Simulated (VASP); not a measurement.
# NaCl (a cell with a defect) in VASP: notebook, part 2 of 2

VASP 6.6.1. Earlier steps stand in the parts before.

### 3 Single point, PBE0, collinear spin

Input file POSCAR:

```
NaCl
1.0
   -5.6941835000      5.6941835000      5.6941835000
    5.6941835000     -5.6941835000      5.6941835000
    5.6941835000      5.6941835000     -5.6941835000
Na Cl
16 16
Direct
   -0.0040112863      0.0045016990     -0.0037029892
   -0.0004030429      0.2501998750      0.7506781262
    0.0008104762      0.5021307269      0.5011563993
   -0.0053390447      0.7454730779      0.2517821914
    0.2493129173     -0.0006879827      0.7495148339
    0.2362685537      0.2501972407      0.5111620481
    0.2424483686      0.4971101651      0.2438902786
    0.2512989790      0.7445405474     -0.0062314465
    0.5059008899      0.0032239038      0.5067372697
    0.5124194716      0.2496555476      0.2366490297
    0.4995463353      0.5011989867      0.0001426895
    0.4986717586      0.7558785206      0.7563726213
    0.7484814109     -0.0020196926      0.2498941244
    0.7495966718      0.2502364035     -0.0020715876
    0.7533392628      0.4954085164      0.7553077627
    0.7551775421      0.7557324066      0.4979248561
   -0.0012943910     -0.0023137646      0.4988623040
    0.0000252890      0.2517272231      0.2506954685
    0.0035866424      0.5075695225      0.0039201406
   -0.0026758885      0.7505555450      0.7528747537
    0.2662883098      0.0342817368      0.2657427531
    0.2494374303      0.2510079803     -0.0004076089
    0.2510505677      0.5024214622      0.7500274622
    0.2515246479      0.7498192673      0.4982198062
    0.4973532202     -0.0029287781     -0.0018611097
    0.4996862149      0.2503460768      0.7515452391
    0.4835869796      0.4682011038      0.4838839493
    0.4976972555      0.7504831026      0.2522077134
    0.7456625695     -0.0071947980      0.7451347502
    0.7512048918      0.2501304182      0.5010107244
    0.7512019063      0.5034084342      0.2506560423
    0.7520596236      0.7497909929     -0.0017187714
```

Input file INCAR.step1:

```
PREC = Accurate
ENCUT = 520
EDIFF = 1E-5
ISMEAR = -1
SIGMA = 0.01
LREAL = Auto
LASPH = T
NELM = 150
ALGO = Normal
ISIF = 2
LWAVE = T
LCHARG = F
ISPIN = 2
MAGMOM = 0 0 0 0 0 0 0 0 0 0 0 0 0 0 0 0 0.01 0.03 0.03 0.05 0.32 0.03 0.01 0.04 0.01 0.03 0.33 0.04 0.03 0.03 0.01 0.04
LORBIT = 11
NUPDOWN = 1.0
GGA = PE
NELECT = 223.0
NBANDS = 138
LUSENCCL = F
```

Input file INCAR.step2:

```
PREC = Accurate
ENCUT = 520
EDIFF = 1E-7
ISMEAR = -1
SIGMA = 0.01
LREAL = Auto
LASPH = T
NELM = 150
ALGO = Normal
ISIF = 2
LWAVE = F
LCHARG = F
ISPIN = 2
MAGMOM = 0 0 0 0 0 0 0 0 0 0 0 0 0 0 0 0 0.01 0.03 0.03 0.05 0.32 0.03 0.01 0.04 0.01 0.03 0.33 0.04 0.03 0.03 0.01 0.04
LORBIT = 11
NUPDOWN = 1.0
GGA = PE
LHFCALC = T
AEXX = 0.25
PRECFOCK = Fast
ISTART = 1
NELECT = 223.0
NBANDS = 138
LUSENCCL = F
```

Input file KPOINTS:

```
Automatic mesh
0
Gamma
  1 1 1
```

Potentials or basis: VASP PAW PBE potentials, release 64 (Na_pv, Cl).

Launch:

```
> cat potpaw_PBE.64/Na_pv/POTCAR potpaw_PBE.64/Cl/POTCAR > POTCAR
> cp INCAR.step1 INCAR
> mpirun -np 1 vasp_gam > vasp.out
> cp INCAR.step2 INCAR
> mpirun -np 1 vasp_gam > vasp.out
```

It took 5.6 min on 1 × NVIDIA H100 80GB with 1 thread of AMD EPYC 7R13 (Zen 3), shared host; peak memory 1.8 GiB.

Results (log left out):

* Free energy: -133.7249 eV
* Largest force: 0.054 eV/Å
* Net moment: 1.00 μB per cell
* Site moments: Na -0.00; Cl +0.01, +0.02, +0.04, +0.25, +0.03 (each value once) μB
* Valence electrons inside the program's atomic spheres: Na 6.02, 6.01, 6.03 (each value once); Cl 5.18, 5.16, 5.17, 5.09, 5.08 (each value once)

Forces in eV/Å, atoms in the order of the input:
```
Na   0.004  0.011 -0.003
Na  -0.012 -0.003  0.017
Na  -0.008 -0.011 -0.017
Na   0.016 -0.009 -0.003
Na   0.012 -0.004 -0.001
Na  -0.001  0.014 -0.003
Na  -0.012  0.007  0.005
Na   0.001 -0.013  0.010
Na   0.009 -0.015  0.012
Na   0.022  0.005  0.012
Na  -0.007  0.006 -0.003
Na  -0.007  0.007 -0.015
Na   0.008 -0.007  0.033
Na   0.023  0.024 -0.020
Na  -0.007 -0.036  0.019
Na  -0.024  0.020 -0.004
Cl   0.003  0.000 -0.010
Cl  -0.012 -0.038 -0.037
Cl  -0.013  0.010 -0.002
Cl  -0.002 -0.004 -0.007
Cl  -0.009  0.012 -0.020
Cl  -0.011 -0.011  0.004
Cl   0.040  0.011 -0.012
Cl   0.001 -0.003  0.021
Cl  -0.022  0.019  0.021
Cl  -0.015 -0.001 -0.003
Cl  -0.005  0.013  0.012
Cl   0.006 -0.010 -0.014
Cl   0.022  0.013 -0.003
Cl  -0.002 -0.005  0.004
Cl  -0.002  0.011 -0.008
Cl   0.007 -0.014  0.018
```

Caveat: the k points lie up to 0.78 Å⁻¹ apart; the cell carries a net charge on a neutralising background, which shifts energy and pressure; the PAW data sets were made with another functional, which shifts forces and pressure a little; the total moment is fixed, so each spin has its own Fermi level and the state may be an excited one.

### 4 Single point, PBE0, collinear spin

Input file POSCAR:

```
NaCl
1.0
   -5.6941835000      5.6941835000      5.6941835000
    5.6941835000     -5.6941835000      5.6941835000
    5.6941835000      5.6941835000     -5.6941835000
Na Cl
16 16
Direct
   -0.0064268213      0.0073705036     -0.0057965290
   -0.0010191101      0.2506303142      0.7503887081
    0.0006148379      0.5031207723      0.5012451741
   -0.0111022063      0.7401736351      0.2500152129
    0.2481244238     -0.0018601438      0.7487547600
    0.2263788127      0.2506303142      0.5229907852
    0.2368329893      0.4938902127      0.2374633694
    0.2493848328      0.7401735473     -0.0104719140
    0.5119063163      0.0073705036      0.5125366086
    0.5223604051      0.2506303142      0.2270091928
    0.5006148818      0.5031208601      0.0012452180
    0.4993544729      0.7610870812      0.7604718921
    0.7481244677     -0.0018600560      0.2487548039
    0.7497584158      0.2506304021     -0.0003887300
    0.7551661270      0.4938902127      0.7557965071
    0.7598415998      0.7610870812      0.4999847652
   -0.0040401754     -0.0057384874      0.4970409717
   -0.0070900420      0.2506303142      0.2481937928
    0.0039828362      0.5098565931      0.0046131285
   -0.0041417703      0.7506303582      0.7535113682
    0.2909453129      0.0837816344      0.2915756052
    0.2475634127      0.2506303142     -0.0064596619
    0.2523287140      0.5069992037      0.7534097733
    0.2528810320      0.7506303582      0.4964885659
    0.4964105916     -0.0057384874     -0.0034097953
    0.5011758051      0.2506303142      0.7564596399
    0.4577939928      0.4174790819      0.4584243729
    0.4958582736      0.7506303582      0.2535113243
    0.7447565573     -0.0085958768      0.7453869374
    0.7558292598      0.2506303142      0.5018061852
    0.7527794810      0.5069992037      0.2529590063
    0.7528809881      0.7506303582     -0.0035113902
```

Input file INCAR.step1:

```
SYSTEM = NaCl
PREC = Accurate ; ENCUT = 520
EDIFF = 1E-5 ; ISMEAR = -1
SIGMA = 0.01 ; LREAL = Auto
LASPH = .True. ; NELM = 150
ALGO = Normal ; ISIF = 2
LWAVE = .True. ; LCHARG = .False.
ISPIN = 2 ; MAGMOM = 0 0 0 0 0 0 0 0 0 0 0 0 0 0 0 0 0.01 0.03 0.03 0.05 0.32 0.03 0.01 0.04 0.01 0.03 0.33 0.04 0.03 0.03 0.01 0.04
LORBIT = 11 ; NUPDOWN = 1.0
NBANDS = 138 ; GGA = PE
NELECT = 223.0 ; LUSENCCL = .False.
```

Input file INCAR.step2:

```
SYSTEM = NaCl
PREC = Accurate ; ENCUT = 520
EDIFF = 1E-6 ; ISMEAR = -1
SIGMA = 0.01 ; LREAL = Auto
LASPH = .True. ; NELM = 150
ALGO = Normal ; ISIF = 2
LWAVE = .False. ; LCHARG = .False.
ISPIN = 2 ; MAGMOM = 0 0 0 0 0 0 0 0 0 0 0 0 0 0 0 0 0.01 0.03 0.03 0.05 0.32 0.03 0.01 0.04 0.01 0.03 0.33 0.04 0.03 0.03 0.01 0.04
LORBIT = 11 ; NUPDOWN = 1.0
GGA = PE ; LHFCALC = .True.
AEXX = 0.25 ; PRECFOCK = Fast
NBANDS = 138 ; ISTART = 1
NELECT = 223.0 ; LUSENCCL = .False.
```

Input file KPOINTS:

```
Automatic mesh
0
Gamma
  1 1 1
  0 0 0
```

Launch:

```
> cat potpaw_PBE.64/Na_pv/POTCAR potpaw_PBE.64/Cl/POTCAR > POTCAR
> cp INCAR.step1 INCAR
> mpirun -np 1 vasp_gam > vasp.out
> cp INCAR.step2 INCAR
> mpirun -np 1 vasp_gam > vasp.out
```

It took 3 min on 1 × NVIDIA H100 80GB with 1 thread of AMD EPYC 7R13 (Zen 3), shared host; peak memory 1.8 GiB.

Results (log left out):

- Free energy: -133.8976 eV
- Largest force: 0.026 eV/Å
- Net moment: 1.00 μB per cell
- Site moments: Na -0.00, +0.00 (each value once); Cl -0.00, +0.00, +0.38 (each value once) μB
- Valence electrons inside the program's atomic spheres: Na 6.02, 6.03 (each value once); Cl 5.18, 5.17, 5.05 (each value once)

Forces in eV/Å, atoms in the order of the input:
```
Na   0.009  0.020  0.009
Na   0.019  0.000 -0.019
Na   0.003  0.000  0.003
Na   0.006  0.000  0.019
Na  -0.003  0.000 -0.003
Na   0.009  0.000 -0.010
Na  -0.009  0.019 -0.009
Na   0.019  0.000  0.006
Na   0.009 -0.019  0.009
Na  -0.010  0.000  0.009
Na   0.003  0.000  0.003
Na  -0.019  0.000 -0.006
Na  -0.003  0.000 -0.003
Na  -0.019  0.000  0.018
Na  -0.009 -0.019 -0.009
Na  -0.006  0.000 -0.019
Cl  -0.016  0.000  0.005
Cl   0.000  0.010  0.000
Cl  -0.008  0.000 -0.008
Cl   0.001  0.000  0.000
Cl  -0.002  0.000 -0.002
Cl   0.000  0.010  0.000
Cl  -0.005  0.000  0.016
Cl   0.000  0.000  0.001
Cl   0.005  0.000 -0.016
Cl   0.000 -0.010  0.000
Cl   0.002  0.000  0.002
Cl   0.001  0.000  0.000
Cl   0.008  0.000  0.008
Cl   0.000 -0.011  0.000
Cl   0.016  0.000 -0.005
Cl   0.000  0.000  0.001
```

Caveat: the k points lie up to 0.78 Å⁻¹ apart; the cell carries a net charge on a neutralising background, which shifts energy and pressure; the PAW data sets were made with another functional, which shifts forces and pressure a little; the total moment is fixed, so each spin has its own Fermi level and the state may be an excited one.
